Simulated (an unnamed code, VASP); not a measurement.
# BiClO in two plane-wave programs, part 2 of 2

One calculation is typed for both programs; each brings its own data sets. How far apart do they land? The cell is taken from a series of runs on this material, whose earlier steps may have relaxed, scaled, displaced or heated it; both programs get it as it stands.

VASP 6.6.1 and the unnamed code.

So far. Step 2 (VASP: single point, HSE06): The run ends at a pressure of 0.53 GPa, with forces up to 0.28 eV/Å.

## Step 3: unnamed code: single point, HSE06

Level of this step: the unnamed code beside VASP: Kohn-Sham DFT, plane waves, HSE06 (unnamed code).

The unnamed code runs on its default PAW (the set named soft_2) files.

The same cell, functional, mesh and smearing now go to the unnamed code, which takes its cutoff from its data sets.

File input.yaml:

```yaml
crystal:
  lattice:
    - [3.88551, 0.0, 0.0]
    - [0.0, 3.88551, 0.0]
    - [0.0, 0.0, 7.3489]
  atoms:
    - { symbol: Bi, position: [0.5, 0.0, 0.3286074737] }
    - { symbol: Bi, position: [0.0, 0.5, 0.6713925263] }
    - { symbol: Cl, position: [0.0, 0.5, 0.1494397361] }
    - { symbol: Cl, position: [0.5, 0.0, 0.8505602639] }
    - { symbol: O, position: [0.0, 0.0, 0.5] }
    - { symbol: O, position: [0.5, 0.5, 0.5] }
kpoints:
  mp_grid: { grid: [4, 4, 4] }
  band_path:
    path:
      - [0.0, 0.0, 0.0]
      - [0.0, 0.5, 0.0]
      - [0.5, 0.5, 0.0]
      - [0.0, 0.0, 0.5]
      - [0.0, 0.5, 0.5]
      - [0.5, 0.5, 0.5]
      - [0.0, 0.4, 0.5]
    npoints: 1
hamiltonian:
  xc: hse06
scf:
  occupations: { method: gaussian, width: 0.02 }
  n_extra_bands: 7
output:
  eigenvalues: true
  populations: true
```

Run with:

```
$ dft run input.yaml --threads 4 --pin off --max-ram 16384MiB --backend cpu --events-out ev --progress --plain --runs-dir out
```

Numbers of over 12 decimals in the logs are rounded to 6 here.

Log:

```text
scf.n_extra_bands = 7 over 28 filled bands (N_el = 56.0): the run solves 35 bands
Engine: dft, aarch64-unknown-linux-gnu
Pseudopotentials: kind: paw
Pseudopotential: Bi, paw, valence charge 15, recommended cutoff 420 eV (normal), Bi.paw
Pseudopotential: Cl, paw, valence charge 7, recommended cutoff 420 eV (normal), Cl.paw
Pseudopotential: O, paw, valence charge 6, recommended cutoff 420 eV (normal), O.paw
Functional definition: HSE06
  parameter a = 0.25
  parameter omega = 0.11/bohr
  exchange = pbe_x - a*pbe_x_sr(omega) + a*exact_x_sr(omega)
  correlation = pbe_c
Crystal: 6 atoms, lattice volume = 110.948 Å³
Basis set: ecut = 420 eV, 2177 PW (Γ)
Bands: 35, of which v1, the nominal top of the filled ones, is band 28 counted from 1 (27 counted from 0)
Symmetry: 16 space group operations
Space group: P4/nmm (ITA 129), of the structure as read, at distance tolerance 4.8e-5 Å
k-points: 18 of 64
Non-local potential: Bi, projectors of the file, l = 0: 2, l = 1: 2, l = 2: 2, l = 3: 2
Non-local potential: Cl, projectors of the file, l = 0: 2, l = 1: 2, l = 2: 2
Non-local potential: O, projectors of the file, l = 0: 2, l = 1: 2, l = 2: 1
PAW form: soft (Blöchl's): semilocal exchange-correlation on the pseudo side does not see the compensation charge
PAW frozen core: Bi, regenerated for the run's functional, and the local potential with it (the file was generated under x = pbe(κ = 0.804, μ = 0.219515), c = pbe(β = 0.066725))
PAW frozen core: Cl, regenerated for the run's functional, and the local potential with it (the file was generated under x = pbe(κ = 0.804, μ = 0.219515), c = pbe(β = 0.066725))
PAW frozen core: O, regenerated for the run's functional, and the local potential with it (the file was generated under x = pbe(κ = 0.804, μ = 0.219515), c = pbe(β = 0.066725))
PAW one-centre angular grid: Bi, 590 points (default); XC on 64 Gauss nodes
PAW one-centre angular grid: Cl, 110 points (default); XC on 64 Gauss nodes
PAW one-centre angular grid: O, 110 points (default); XC on 96 Gauss nodes
Initial density: superposition of atomic densities (neutral atoms: chi_scale 0, normalization atom), corrected by the library's trained network
Initial wavefunctions: pseudopotential atomic-orbital guess
Functional: x = pbe(κ = 0.804, μ = 0.219515), c = pbe(β = 0.066725), warm-up for x = pbe(κ = 0.804, μ = 0.219515) + 0.25 (exact − pbe) at short range (hse, ω = 0.207870 Å⁻¹), c = pbe(β = 0.066725); HSE06 as pw.x's `hse` composes it (authors' and Libxc's form: `xc: wpbeh`)
SCF iter   1: F=—  HF=-28089.401839 eV  |F-HF|=—  |Δ(HF+E_count)|=         —  Δρ=1.58e-3  dr2=2.44e-3  ethr=1.77e-3  ⟨swp⟩=13.2  Hψ=2781  notcnv=0
preconditioner: auto → none  [insulator: Δε(μ)=2.688 eV  Ē_g=17.351 eV  σ=0.020 eV  W_gap=1.00  n_scr=28 (ndim 8)  ℏωp=26.4 eV  f_vac=0.008  D(μ)=0.00/eV (n_scr^D=0)]
SCF iter   2: F=-28089.405024 eV  HF=-28089.404928 eV  |F-HF|=9.63e-5  |Δ(HF+E_count)|=   3.09e-3  Δρ=7.19e-4  dr2=4.74e-4  ethr=4.35e-6  ⟨swp⟩=5.8  Hψ=2315  notcnv=0  defer=18
SCF 1 stopped early in 2 iterations: F = -28089.405024 eV  dr2 = 4.74e-4
  greatest PAW one-centre occupation: 0.991 electrons in one spin orbital (limit 2), on the Bi atom at site 1 (counted from 0), in its partial waves of l = 2
Initial density: handed on by an earlier stage of this run
Initial wavefunctions: those handed on with the density
Functional: x = pbe(κ = 0.804, μ = 0.219515) + 0.25 (exact − pbe) at short range (hse, ω = 0.207870 Å⁻¹), c = pbe(β = 0.066725); HSE06 as pw.x's `hse` composes it (authors' and Libxc's form: `xc: wpbeh`)
Exchange kernel: α = 0.2500, screened, ω = 0.2079 Å⁻¹, Wigner–Seitz truncation, v(0) = 1036.8691 eV·Å³, q-mesh 4×4×4, nearest image of the exchange supercell L = 15.54 Å, pair-density grid 20×20×36, without the augmentation charges, whose exchange is taken in its separable form by FFT convolution over the k-point mesh (sized by the pseudopotential files, 25×25×50 at the most), smooth part of the exact exchange by density-matrix convolution
Frozen-core exchange: fock
SCF iter   1: F=—  HF=-28097.424557 eV  |F-HF|=—  |Δ(HF+E_count)|=         —  Δρ=7.59e-3  dr2=6.93e-2  ethr=8.46e-6  ⟨swp⟩=6.3  Hψ=2820  notcnv=0
preconditioner: auto → none  [insulator: Δε(μ)=3.683 eV  Ē_g=19.504 eV  σ=0.020 eV  W_gap=1.00  n_scr=28 (ndim 8)  ℏωp=26.4 eV  f_vac=0.009  D(μ)=0.00/eV (n_scr^D=0)]
SCF iter   2: F=—  HF=-28097.410307 eV  |F-HF|=—  |Δ(HF+E_count)|=   1.43e-2  Δρ=6.08e-3  dr2=3.53e-2  ethr=8.46e-6  ⟨swp⟩=4.5  Hψ=2003  notcnv=0  defer=2
SCF iter   3: F=—  HF=-28097.405605 eV  |F-HF|=—  |Δ(HF+E_count)|=   4.70e-3  Δρ=2.51e-3  dr2=1.49e-2  ethr=8.46e-6  ⟨swp⟩=4.2  Hψ=2098  notcnv=0
SCF iter   4: F=—  HF=-28097.422631 eV  |F-HF|=—  |Δ(HF+E_count)|=   1.70e-2  Δρ=2.10e-3  dr2=6.04e-3  ethr=8.46e-6  ⟨swp⟩=3.9  Hψ=1865  notcnv=0  defer=1
SCF iter   5: F=—  HF=-28097.421255 eV  |F-HF|=—  |Δ(HF+E_count)|=   1.38e-3  Δρ=8.30e-4  dr2=9.64e-4  ethr=8.46e-6  ⟨swp⟩=2.2  Hψ=1205  notcnv=0
SCF iter   6: F=—  HF=-28097.421544 eV  |F-HF|=—  |Δ(HF+E_count)|=   2.89e-4  Δρ=3.00e-4  dr2=1.84e-4  ethr=1.59e-6  ⟨swp⟩=3.4  Hψ=1486  notcnv=0  defer=2
iter 7 solved again at ethr=3.58e-9 eV; its pass at ethr=2.69e-7 eV (dr2=2.00e-6 eV) is discarded
SCF iter   7: F=-28097.421510 eV  HF=-28097.421511 eV  |F-HF|=8.02e-7  |Δ(HF+E_count)|=   3.24e-5  Δρ=5.95e-5  dr2=1.19e-5  ethr=3.58e-9  ⟨swp⟩=4.1  Hψ=3111  notcnv=0
SCF 2 stopped early in 7 iterations: F = -28097.421510 eV  dr2 = 1.19e-5
hybrid outer 1: dexx = +2.025e-2 eV, tail = 7.98e-5 eV
Exchange kernel: α = 0.2500, screened, ω = 0.2079 Å⁻¹, Wigner–Seitz truncation, v(0) = 1036.8691 eV·Å³, q-mesh 4×4×4, nearest image of the exchange supercell L = 15.54 Å, pair-density grid 20×20×36, without the augmentation charges, whose exchange is taken in its separable form by FFT convolution over the k-point mesh (sized by the pseudopotential files, 25×25×50 at the most), smooth part of the exact exchange by density-matrix convolution
Frozen-core exchange: fock
SCF iter   1: F=—  HF=-28097.420995 eV  |F-HF|=—  |Δ(HF+E_count)|=         —  Δρ=2.04e-4  dr2=5.34e-5  ethr=7.12e-7  ⟨swp⟩=4.6  Hψ=1332  notcnv=0
preconditioner: auto → none  [insulator: Δε(μ)=3.678 eV  Ē_g=19.518 eV  σ=0.020 eV  W_gap=1.00  n_scr=28 (ndim 8)  ℏωp=26.4 eV  f_vac=0.010  D(μ)=0.00/eV (n_scr^D=0)]
iter 2 solved again at ethr=6.48e-10 eV; its pass at ethr=9.17e-8 eV (dr2=3.63e-7 eV) is discarded
SCF iter   2: F=—  HF=-28097.420984 eV  |F-HF|=—  |Δ(HF+E_count)|=   1.09e-5  Δρ=2.21e-5  dr2=6.04e-7  ethr=6.48e-10  ⟨swp⟩=4.0  Hψ=3142  notcnv=0
eigensolver tolerance schedule: the retry pair's looser diagonalisation over-reported the residual by 0.21 of it (diagonalisation noise at 0.21 of the residual, at the tolerance the schedule requests for it); recorded, not acted on — ethr = c·dr2/N_el stays at c = 1.0e-1
SCF iter   3: F=—  HF=-28097.420985 eV  |F-HF|=—  |Δ(HF+E_count)|=   1.40e-6  Δρ=1.57e-5  dr2=3.20e-7  ethr=5.36e-10  ⟨swp⟩=3.8  Hψ=1640  notcnv=0  defer=5
SCF iter   4: F=-28097.420985 eV  HF=-28097.420985 eV  |F-HF|=4.29e-9  |Δ(HF+E_count)|=   5.69e-8  Δρ=2.43e-6  dr2=7.14e-9  ethr=5.11e-10  ⟨swp⟩=3.1  Hψ=1258  notcnv=0
SCF 3 converged in 4 iterations: F = -28097.420985 eV  dr2 = 7.14e-9
hybrid outer 2: dexx = +1.334e-6 eV, tail = 3.20e-8 eV, Δε = 4.08e-3 eV (about 1.11e-4 eV left of the loop's levels)
NSCF: frozen V_eff on 7 k-points
hybrid SCF converged: 2 outer / 11 inner (+2 warm-up), last move |dexx| = 1.33e-6 eV, tail = 3.20e-8 eV
Stability not checked: this state was not tested for a lower state beside it, because the functional holds exact exchange (a hybrid, or Hartree-Fock), whose exchange loop this test does not read (fock_operator; see scf.lower_state_search)
Free energy (F): -28097.420985 eV
Frozen-core exchange: fock
Harris-Foulkes:  -28097.420985 eV  (|F-HF|=4.29e-9)
Internal energy: -28097.420985 eV  (E = F + TS)
E sigma→0 (E₀):  -28097.420985 eV
Fermi energy:    8.970601 eV
--- Per-component energies (eV) ---
  E_band       = -292.455019
  E_kinetic    = 1274.924264
  E_local      = -4733.672922  (includes V_loc(G=0)·N_el)
  E_nonlocal   = 1283.317352
  E_hartree    = 1673.204879
  E_xc         = -535.678654
  E_vxc        = -577.351100  (∫ρ·V_xc dr)
  E_exx        = -139.245404  (= α·E_x^exact, valence–valence)
  E_paw        = -22963.460003  (= ΣΔE_a)
  E_vpaw       = -607.594449  (= ΣTr[D̂ρ^β])
  E_aug_tail   = 0.004239  (compensation charges beyond the density's cutoff)
  E_ewald      = -3956.842021
  E_core_change = 0.027284  (= ΣΔE_core)
  E_smearing   = -0.000000  (= −TS)
  E_closure    = -0.000000  (closes the sum)
  Σ components = -28097.420985   (vs F -28097.420985, Δ=0.00e0)
--- Band table (eV; the first three rows and the last of 18) ---
  k-point 0: bands = [... 24 lower, 5.8541, 5.8541, 6.0469, 6.3544, 11.3703, 12.0565, 13.7452, 13.7452, ... 3 higher]
  k-point 1: bands = [... 24 lower, 6.0205, 6.0205, 6.3112, 6.5679, 11.0830, 11.6823, 13.7575, 13.7575, ... 3 higher]
  k-point 2: bands = [... 24 lower, 6.1519, 6.1519, 6.6664, 6.6942, 10.8099, 11.3020, 13.7712, 13.7712, ... 3 higher]
  k-point 17: bands = [... 24 lower, 5.5126, 5.5126, 6.2568, 6.2568, 12.8337, 12.8337, 14.5700, 14.5700, ... 3 higher]
--- Löwdin populations: 6 sites ---
  site symbol       q [e]
     0     Bi     13.5393
     1     Bi     13.5393
     2     Cl      7.4860
     3     Cl      7.4860
     4      O      6.8534
     5      O      6.8534
  spilling = 0.004333 (of n_electrons = 56.000000)
```

Run time: 43 s. Hardware: 4 threads of Arm Neoverse V2, shared host; peak memory 2.4 GiB.

The column dr2 measures how far the density is from self-consistency, as an energy; F and HF (Harris–Foulkes) agree once it is small.

## Step 4: Differences

Known differences besides the potentials themselves: exact exchange at q = 0 is treated differently, which shows on coarse meshes; VASP keeps PBE cores, the unnamed code makes them for the functional; the cutoff is 420 eV in the unnamed code and 520 eV in VASP; VASP takes a coarser grid for exact exchange (PRECFOCK = Fast). Total energies have different zeros and are not compared.

Both answers:

```
              quantity  unnamed  VASP  difference
gap on the k mesh (eV)   3.679  3.678      +0.001
```

A gap on the mesh is an upper bound, since the band edges may lie between its points; neither run holds spin-orbit coupling, which can move the band edges of a compound of Bi.

## Step 5: Outcome

```
difference in gap on the k mesh (single point, HSE06) : 8.5e-4 eV
```

**Reading.** The difference in gap on the k mesh is 8.5e-4 eV (single point, HSE06), within the 0.08 eV picked in this series as the mark of a large difference. How closely two codes agree says nothing of how well the functional describes the real material.

[Lines on the potential files, build, host, timing and source positions are cut from VASP's logs without a mark.]

[Logs are printed without paths, hosts, clocks, repeated set-up lines and the standing remarks that a program may print on its own settings, such as how far it seeks lower states.]

[Hosts, paths, dates, database ids (printed as entryN), source tags and the programs' standing remarks are cut or masked in the printed files.]

[VASP runs that did not converge can be left out without a line of their own.]
